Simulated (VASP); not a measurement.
# TiSe2 with PBEsol: from relaxation to properties, part 2 of 2

What structure and properties does PBEsol give TiSe2, and how near are they to the measured ones? The start is a cell from a database of measured crystal structures.

VASP 6.6.1, plane waves and PAW; the level of theory is named at each step.

Still holding for the runs below: This run has no spin polarisation, although Ti can carry a moment. The k-mesh is coarse for a metal.

So far. Step 7 (Density of states (PBEsol)): The finer mesh and the other smearing move the Fermi level by -0.00 eV from the 7×7×4 run, a small shift, which tests the Fermi level alone. Of the states within 0.3 eV of the Fermi level, the largest shares in the PAW spheres are Ti d 51 % and Se p 19 %. The rest lies in smaller channels or between the spheres. The relaxed cell has a = 3.472, c = 5.909 Å (conventional setting).

### 10. Bands along the symmetry lines (PBEsol + SOC)

This step: PBEsol, spin-orbit coupling, no spin polarisation; plane waves and PAW (Ti_sv, Se) (VASP 6.6.1).

Levels along the symmetry lines show where the bands peak and cross; KPOINTS_OPT computes them in the converged potential. Spin-orbit coupling needs spinors and the noncollinear program, where each band holds one electron.

INCAR

```
SYSTEM = TiSe2
PREC = Accurate
ENCUT = 400
EDIFF = 1E-06
NELM = 100
ISMEAR = 0
SIGMA = 0.05
LREAL = .FALSE.
ALGO = Normal
GGA = PS
LNONCOLLINEAR = .TRUE.
MAGMOM = 0 0 0 0 0 0 0 0 0
NBANDS = 36
GGA_COMPAT = .FALSE.
LASPH = .TRUE.
LSORBIT = .TRUE.
LMAXMIX = 4
LORBIT = 11
LWAVE = .FALSE.
LCHARG = .FALSE.
KPAR = 2
```

POSCAR

```
TiSe2
1.0
    3.4721689686      0.0000000000      0.0000000000
   -1.7360844843      3.0069865331      0.0000000000
    0.0000000000      0.0000000000      5.9093828376
Ti Se
1 2
Direct
    0.0000000000      0.0000000000      0.0000000000
    0.3333333333      0.6666666667      0.2617671070
    0.6666666667      0.3333333333      0.7382328930
```

KPOINTS

```
Automatic mesh
0
Gamma
6 6 3
0 0 0
```

KPOINTS_OPT

```
Line mode
16
Line-mode
Reciprocal
  0.00000000   0.00000000   0.00000000 GAMMA
  0.50000000   0.00000000   0.00000000 M

  0.50000000   0.00000000   0.00000000 M
  0.33333333   0.33333333   0.00000000 K

  0.33333333   0.33333333   0.00000000 K
  0.00000000   0.00000000   0.00000000 GAMMA

  0.00000000   0.00000000   0.00000000 GAMMA
  0.00000000   0.00000000   0.50000000 A

  0.00000000   0.00000000   0.50000000 A
  0.50000000   0.00000000   0.50000000 L

  0.50000000   0.00000000   0.50000000 L
  0.33333333   0.33333333   0.50000000 H

  0.33333333   0.33333333   0.50000000 H
  0.00000000   0.00000000   0.50000000 A

  0.50000000   0.00000000   0.50000000 L
  0.50000000   0.00000000   0.00000000 M

  0.33333333   0.33333333   0.00000000 K
  0.33333333   0.33333333   0.50000000 H
```

PAW data sets: Ti_sv and Se (PBE family, release 64).

Launch:

```bash
$ mpirun -np 2 vasp_ncl
```

Wall time 81 s (2 MPI ranks of Intel Xeon 6975P-C (Granite Rapids), shared host); peak memory 0.53 GiB.

This step gave:

```
irreducible k-points    : 17
free energy (TOTEN)     : -19.49 eV
energy at zero smearing : -19.49 eV
Fermi energy            : 5.168 eV
pressure                : 0.05002 GPa
```

On-site spin-orbit energy by atom:

```csv
atom,on-site spin-orbit energy (eV)
Ti1,-0.0122
Se2,-0.0411
Se3,-0.0411
```

The electronic bands at the labelled points (eV, zero at the Fermi level; # counts the bands kept):

```csv
point,#7,#8,#9,#10,#11,#12,#13,#14
Γ,0.19,0.19,0.57,0.57,0.58,0.58,0.63,0.63
0.47 of the way,-2.08,-2.08,-0.85,-0.85,-0.55,-0.55,0.37,0.37
M,-2.84,-2.84,-2.19,-2.19,-1.31,-1.31,0.10,0.10
0.47 of the way,-2.76,-2.76,-2.58,-2.58,-2.16,-2.16,0.92,0.92
K,-2.66,-2.66,-2.62,-2.62,-2.37,-2.37,1.31,1.31
0.53 of the way,-2.22,-2.22,-1.67,-1.67,-0.66,-0.66,0.61,0.61
Γ,0.19,0.19,0.57,0.57,0.58,0.58,0.63,0.63
0.53 of the way,-1.36,-1.36,0.38,0.38,0.57,0.57,0.57,0.57
A,-2.04,-2.04,0.26,0.26,0.56,0.56,0.57,0.57
0.47 of the way,-2.10,-2.10,-1.49,-1.49,-0.77,-0.77,0.46,0.46
L,-2.45,-2.45,-1.16,-1.16,-0.75,-0.75,-0.21,-0.21
0.53 of the way,-2.85,-2.85,-2.07,-2.07,-1.57,-1.57,0.61,0.61
H,-3.32,-3.32,-2.08,-2.08,-2.04,-2.04,1.32,1.32
0.53 of the way,-1.94,-1.94,-1.73,-1.73,-1.38,-1.38,0.88,0.88
A,-2.04,-2.04,0.26,0.26,0.56,0.56,0.57,0.57
jump to L,-2.45,-2.45,-1.16,-1.16,-0.75,-0.75,-0.21,-0.21
0.53 of the way,-2.33,-2.33,-1.96,-1.96,-1.05,-1.05,0.04,0.04
M,-2.84,-2.84,-2.19,-2.19,-1.31,-1.31,0.10,0.10
jump to K,-2.66,-2.66,-2.62,-2.62,-2.37,-2.37,1.31,1.31
0.47 of the way,-2.75,-2.75,-2.36,-2.36,-2.33,-2.33,1.31,1.31
H,-3.32,-3.32,-2.08,-2.08,-2.04,-2.04,1.32,1.32
```

Of the projections kept (Ti, Se), the largest for each band there; the rest of the weight can lie on other orbitals:

```csv
point,#7,#8,#9,#10,#11,#12,#13,#14
Γ,Se 0.97,Se 0.97,Ti 0.96,Ti 0.96,Ti 0.97,Ti 0.97,Ti 0.92,Ti 0.92
M,Se 0.57,Se 0.57,Ti 0.50,Ti 0.50,Se 0.93,Se 0.93,Ti 0.81,Ti 0.81
K,Se 0.73,Se 0.73,Se 0.71,Se 0.71,Se 0.86,Se 0.86,Ti 0.96,Ti 0.96
Γ,Se 0.97,Se 0.97,Ti 0.96,Ti 0.96,Ti 0.97,Ti 0.97,Ti 0.92,Ti 0.92
A,Ti 0.58,Ti 0.58,Se 0.98,Se 0.98,Ti 0.97,Ti 0.97,Ti 0.97,Ti 0.97
L,Se 0.55,Se 0.55,Se 0.92,Se 0.92,Se 0.91,Se 0.91,Ti 0.89,Ti 0.89
```

There is no gap at this level.

Of the bands kept, 8 cross the Fermi level on this path (spinor bands, one electron each).

### 11. Starting orbitals for the hybrid

This step: PBEsol, no spin polarisation; plane waves and PAW (Ti_sv, Se) (VASP 6.6.1).

A hybrid converges badly from random orbitals, so a cheap semilocal run writes a WAVECAR on the same mesh first.

INCAR

```
SYSTEM = TiSe2
PREC = Accurate
ENCUT = 400
EDIFF = 1E-05
NELM = 100
ISMEAR = 0
SIGMA = 0.05
LREAL = .FALSE.
ALGO = Normal
GGA = PS
NBANDS = 18
LASPH = .TRUE.
LORBIT = 11
LWAVE = .TRUE.
LCHARG = .FALSE.
KPAR = 2
```

POSCAR is that of step 10.

KPOINTS

```
Automatic mesh
0
Gamma
5 5 3
0 0 0
```

Launch:

```bash
$ mpirun -np 2 vasp_std
```

The job ended after 3.8 s (2 MPI ranks; peak memory 0.28 GiB; 6.8 s of CPU time).

This step gave:

```yaml
scf_cycles: 13
bands: 18
irreducible_k_points: 12
free_energy_toten: -19.43 eV
energy_at_zero_smearing: -19.43 eV
fermi_energy: 5.241 eV
pressure: 0.1225 GPa
```

The run ends at a pressure of 0.12 GPa, with forces up to 0.041 eV/Å.

### 12. Band structure (HSE06)

This step: HSE06, no spin polarisation; plane waves and PAW (Ti_sv, Se) (VASP 6.6.1).

HSE06 mixes in a quarter of exact exchange at short range, at far higher cost; in semiconductors this cures much of the gap error, while metals seldom gain.

INCAR

```
SYSTEM = TiSe2
PREC = Accurate
ENCUT = 400
EDIFF = 1E-06
NELM = 100
ISMEAR = 0
SIGMA = 0.05
LREAL = .FALSE.
ALGO = Normal
LHFCALC = .TRUE.
AEXX = 0.25
GGA = PE
HFSCREEN = 0.2
LASPH = .TRUE.
NBANDS = 18
PRECFOCK = Fast
LORBIT = 11
LWAVE = .FALSE.
LCHARG = .FALSE.
KPAR = 2
```

POSCAR is that of step 11.

KPOINTS is that of step 11.

KPOINTS_OPT: that of step 10 with these lines changed.

```diff
@@ -1,3 +1,3 @@
 Line mode
-16
+6
 Line-mode
```

The run starts from files that an earlier step left in the folder.

Launch:

```bash
$ mpirun -np 2 vasp_std
```

Wall time 11 min (2 MPI ranks); peak memory 0.53 GiB; 21 min of CPU time.

The k-mesh is coarse for exact exchange; levels may shift by about 0.1 eV on a finer one.

Numbers from this step:

| Item | Value |
| --- | --- |
| SCF cycles | 11 |
| free energy (TOTEN) | -22.11 eV |
| energy at zero smearing | -22.11 eV |
| Fermi energy | 5.457 eV |

The electronic bands at the labelled points (eV, zero at the Fermi level; # counts the bands kept):

```csv
point,#3,#4,#5,#6,#7,#8,#9,#10
Γ,-3.11,-0.22,0.30,0.30,0.73,0.73,0.90,3.69
0.40 of the way,-3.03,-2.84,-1.18,-0.89,0.59,1.70,1.77,3.44
M,-3.77,-3.71,-3.16,-2.07,0.14,1.97,2.51,3.56
0.40 of the way,-3.86,-3.63,-3.23,-3.09,0.94,1.97,2.41,3.43
K,-5.15,-3.54,-3.54,-3.34,1.71,2.23,2.23,2.86
0.60 of the way,-3.35,-2.94,-2.03,-0.96,0.84,1.75,1.94,3.06
Γ,-3.11,-0.22,0.30,0.30,0.73,0.73,0.90,3.69
0.40 of the way,-3.09,-1.38,0.19,0.19,0.73,0.73,1.38,3.84
A,-3.04,-3.04,0.00,0.00,0.72,0.72,1.67,4.14
0.60 of the way,-3.42,-3.16,-2.26,-1.50,0.34,2.04,2.22,3.30
L,-3.75,-3.44,-1.86,-1.53,-0.18,1.95,2.45,3.44
0.60 of the way,-4.00,-3.95,-3.03,-2.51,0.92,1.97,2.15,3.25
H,-4.91,-4.29,-2.97,-2.97,1.72,1.72,1.72,3.89
0.60 of the way,-3.33,-2.60,-2.19,-1.98,1.10,1.56,2.58,2.86
A,-3.04,-3.04,0.00,0.00,0.72,0.72,1.67,4.14
jump to L,-3.75,-3.44,-1.86,-1.53,-0.18,1.95,2.45,3.44
0.40 of the way,-3.83,-3.36,-2.41,-1.71,-0.01,1.96,2.48,3.69
M,-3.77,-3.71,-3.16,-2.07,0.14,1.97,2.51,3.56
jump to K,-5.15,-3.54,-3.54,-3.34,1.71,2.23,2.23,2.86
0.40 of the way,-5.30,-3.60,-3.32,-3.32,1.71,1.99,1.99,3.24
H,-4.91,-4.29,-2.97,-2.97,1.72,1.72,1.72,3.89
```

Of the projections kept (Ti, Se), the largest for each band there; the rest of the weight can lie on other orbitals:

```csv
point,#3,#4,#5,#6,#7,#8,#9,#10
Γ,Ti 0.53,Se 0.97,Se 0.97,Se 0.97,Ti 0.97,Ti 0.97,Ti 0.91,Ti 0.56
M,Se 0.90,Se 0.60,Se 0.51,Se 0.92,Ti 0.82,Ti 1.00,Ti 0.96,Ti 0.82
K,Se 0.70,Se 0.73,Se 0.73,Se 0.88,Ti 0.96,Ti 0.87,Ti 0.87,Ti 0.85
Γ,Ti 0.53,Se 0.97,Se 0.97,Se 0.97,Ti 0.97,Ti 0.97,Ti 0.91,Ti 0.56
A,Ti 0.55,Ti 0.55,Se 0.97,Se 0.97,Ti 0.97,Ti 0.97,Ti 0.81,Ti 0.54
L,Se 0.62,Se 0.55,Se 0.91,Se 0.91,Ti 0.89,Ti 0.99,Ti 0.97,Ti 0.71
```

Force by atom:

```csv
atom,x (eV/Å),y (eV/Å),z (eV/Å),size
Ti1,0.000,0.000,0.000,0.000
Se2,0.000,0.000,-0.206,0.206
Se3,0.000,0.000,0.206,0.206
```

There is no gap at this level.

### 13. Band structure (TB-mBJ)

This step: TB-mBJ, no spin polarisation; plane waves and PAW (Ti_sv, Se) (VASP 6.6.1).

The mesh alone shows little of the dispersion and can miss band extrema, so KPOINTS_OPT adds a path through the symmetry points after the self-consistent cycle. TB-mBJ is a local potential fitted to gaps: it costs far less than a hybrid but gives no energy.

INCAR

```
SYSTEM = TiSe2
PREC = Accurate
ENCUT = 400
EDIFF = 1E-06
NELM = 150
ISMEAR = 0
SIGMA = 0.05
LREAL = .FALSE.
ALGO = Normal
METAGGA = MBJ
LASPH = .TRUE.
NBANDS = 25
LORBIT = 11
LWAVE = .FALSE.
LCHARG = .FALSE.
KPAR = 2
```

POSCAR is that of step 12.

KPOINTS

```
Automatic mesh
0
Gamma
7 7 4
0 0 0
```

KPOINTS_OPT: that of step 12 with these lines changed.

```diff
@@ -1,3 +1,3 @@
 Line mode
-6
+16
 Line-mode
```

Launch:

```bash
$ mpirun -np 2 vasp_std
```

The job ended after 60 s (2 MPI ranks; peak memory 0.36 GiB).

This functional is a potential without an energy, so its energies, forces and stress mean nothing and are not read.

Numbers from this step:

| Quantity | Value |
| --- | --- |
| SCF cycles | 70 |
| bands | 25 |
| irreducible k-points | 28 |
| Fermi energy | 5.539 eV |

The electronic bands at the labelled points (eV, zero at the Fermi level; # counts the bands kept):

```csv
point,#3,#4,#5,#6,#7,#8,#9,#10
Γ,-2.63,-0.05,0.31,0.31,0.54,0.54,0.74,3.07
0.47 of the way,-2.82,-2.56,-1.07,-0.89,0.41,1.47,1.50,2.93
M,-3.05,-3.04,-2.66,-1.62,0.12,1.52,2.04,2.97
0.47 of the way,-3.16,-2.94,-2.85,-2.49,0.90,1.52,1.94,2.71
K,-4.29,-2.87,-2.87,-2.67,1.41,1.78,1.78,2.28
0.53 of the way,-3.19,-2.57,-2.01,-0.93,0.69,1.52,1.70,2.37
Γ,-2.63,-0.05,0.31,0.31,0.54,0.54,0.74,3.07
0.53 of the way,-2.59,-1.54,0.15,0.15,0.54,0.54,1.26,3.28
A,-2.56,-2.56,0.04,0.04,0.53,0.53,1.40,3.45
0.47 of the way,-2.59,-2.59,-1.73,-1.02,0.49,1.56,1.84,2.42
L,-3.13,-2.89,-1.42,-1.15,-0.12,1.50,1.98,2.83
0.53 of the way,-3.19,-3.17,-2.41,-1.93,0.67,1.57,1.80,2.63
H,-3.99,-3.48,-2.49,-2.49,1.39,1.39,1.42,3.17
0.53 of the way,-2.80,-2.24,-1.94,-1.69,0.91,1.22,2.03,2.45
A,-2.56,-2.56,0.04,0.04,0.53,0.53,1.40,3.45
jump to L,-3.13,-2.89,-1.42,-1.15,-0.12,1.50,1.98,2.83
0.53 of the way,-3.19,-2.78,-2.17,-1.40,0.05,1.51,2.02,3.16
M,-3.05,-3.04,-2.66,-1.62,0.12,1.52,2.04,2.97
jump to K,-4.29,-2.87,-2.87,-2.67,1.41,1.78,1.78,2.28
0.47 of the way,-4.37,-2.96,-2.68,-2.68,1.42,1.55,1.55,2.70
H,-3.99,-3.48,-2.49,-2.49,1.39,1.39,1.42,3.17
```

Of the projections kept (Ti, Se), the largest for each band there; the rest of the weight can lie on other orbitals:

```csv
point,#3,#4,#5,#6,#7,#8,#9,#10
Γ,Ti 0.55,Se 0.97,Se 0.97,Se 0.97,Ti 0.98,Ti 0.98,Ti 0.91,Ti 0.54
M,Se 0.91,Se 0.60,Ti 0.50,Se 0.93,Ti 0.84,Ti 0.99,Ti 0.96,Ti 0.80
K,Se 0.71,Se 0.74,Se 0.74,Se 0.89,Ti 0.96,Ti 0.86,Ti 0.86,Ti 0.84
Γ,Ti 0.55,Se 0.97,Se 0.97,Se 0.97,Ti 0.98,Ti 0.98,Ti 0.91,Ti 0.54
A,Ti 0.56,Ti 0.56,Se 0.98,Se 0.98,Ti 0.97,Ti 0.97,Ti 0.81,Ti 0.52
L,Se 0.62,Se 0.54,Se 0.93,Se 0.92,Ti 0.90,Ti 0.99,Ti 0.97,Ti 0.69
```

There is no gap at this level.

### 14. Outcome

* relaxed volume: 20.57 Å³/atom
* relaxed conventional cell a, b, c: 3.472, 3.472, 5.909 Å; angles 90.0, 90.0, 120.0°
* space group after relaxing, within 0.02 Å: P-3m1 (No. 164)
* band gap: none, a metal
* DOS at the Fermi level: 0.849 states/eV/cell
* highest zone-centre mode: 312 cm⁻¹
* band gap (PBEsol + SOC): none, a metal
* band gap (HSE06): none, a metal
* band gap (TB-mBJ): none, a metal

What this shows: With PBEsol, TiSe2 relaxes to 20.57 Å³/atom in space group P-3m1 (held by the symmetry of the run) and comes out as a metal. Against the listed cell the volume lies -5.1 % (a -1.8 %, c -1.6 %). Zone-centre phonons (PBEsol): The highest mode in this list at Γ, 311.8 cm⁻¹, is mostly motion of Ti (77 % of the kinetic energy). Bands along the symmetry lines (PBEsol + SOC): Of the bands kept, 8 cross the Fermi level on this path (spinor bands, one electron each). Band structure (HSE06): Of the bands kept, 3 cross the Fermi level on this path. Band structure (TB-mBJ): Of the bands kept, 3 cross the Fermi level on this path. The other levels ran on the cell relaxed with PBEsol, and without spin-orbit coupling unless named. The k-sampling is coarse for a metal, so the Fermi level, pressures and the shape of the cell carry errors. Magnetism was not tested. Modes at Γ alone can't show that the crystal is stable at other wave vectors. The bonds form layers, and without a dispersion term the spacing between them, and what depends on it, is unreliable. No search among competing phases was made, and a listed structure need not be the one stable at ambient conditions. All values are for a static lattice at zero temperature.

Comparison with the measured values:

| quantity | measured | PBEsol |
| --- | --- | --- |
| lattice constant a (Å) | 3.5395 | 3.472 (-1.9 %) |
| lattice constant c (Å) | 6.0082 | 5.909 (-1.6 %) |

Measured values from arxiv:1902.02046 (2019).

**Verdict.** The lattice constant a is off by -1.9 %: a clear miss. The lattice constant c is off by -1.6 %: fair agreement. The grades are ours: good and fair within 0.7 and 1.5 % for the lattice constant a and 0.8 and 2 % for the lattice constant c. For lattice constants the calculation has a static lattice, without zero-point motion or thermal expansion (measured at up to 300 K).

[Lines on the potential files, build, host, timing and source positions are cut from VASP's logs without a mark.]

[Logs are printed without paths, hosts, clocks, repeated set-up lines and the standing remarks that a program may print on its own settings, such as how far it seeks lower states.]

[Hosts, paths, dates, database ids (printed as entryN), source tags and the programs' standing remarks are cut or masked in the printed files.]

[A measured line is paired with the nearest computed mode of its activity, which favours agreement.]

[In band tables of VASP the shares of atoms and orbitals are scaled to a sum of 1 inside the atoms' spheres.]
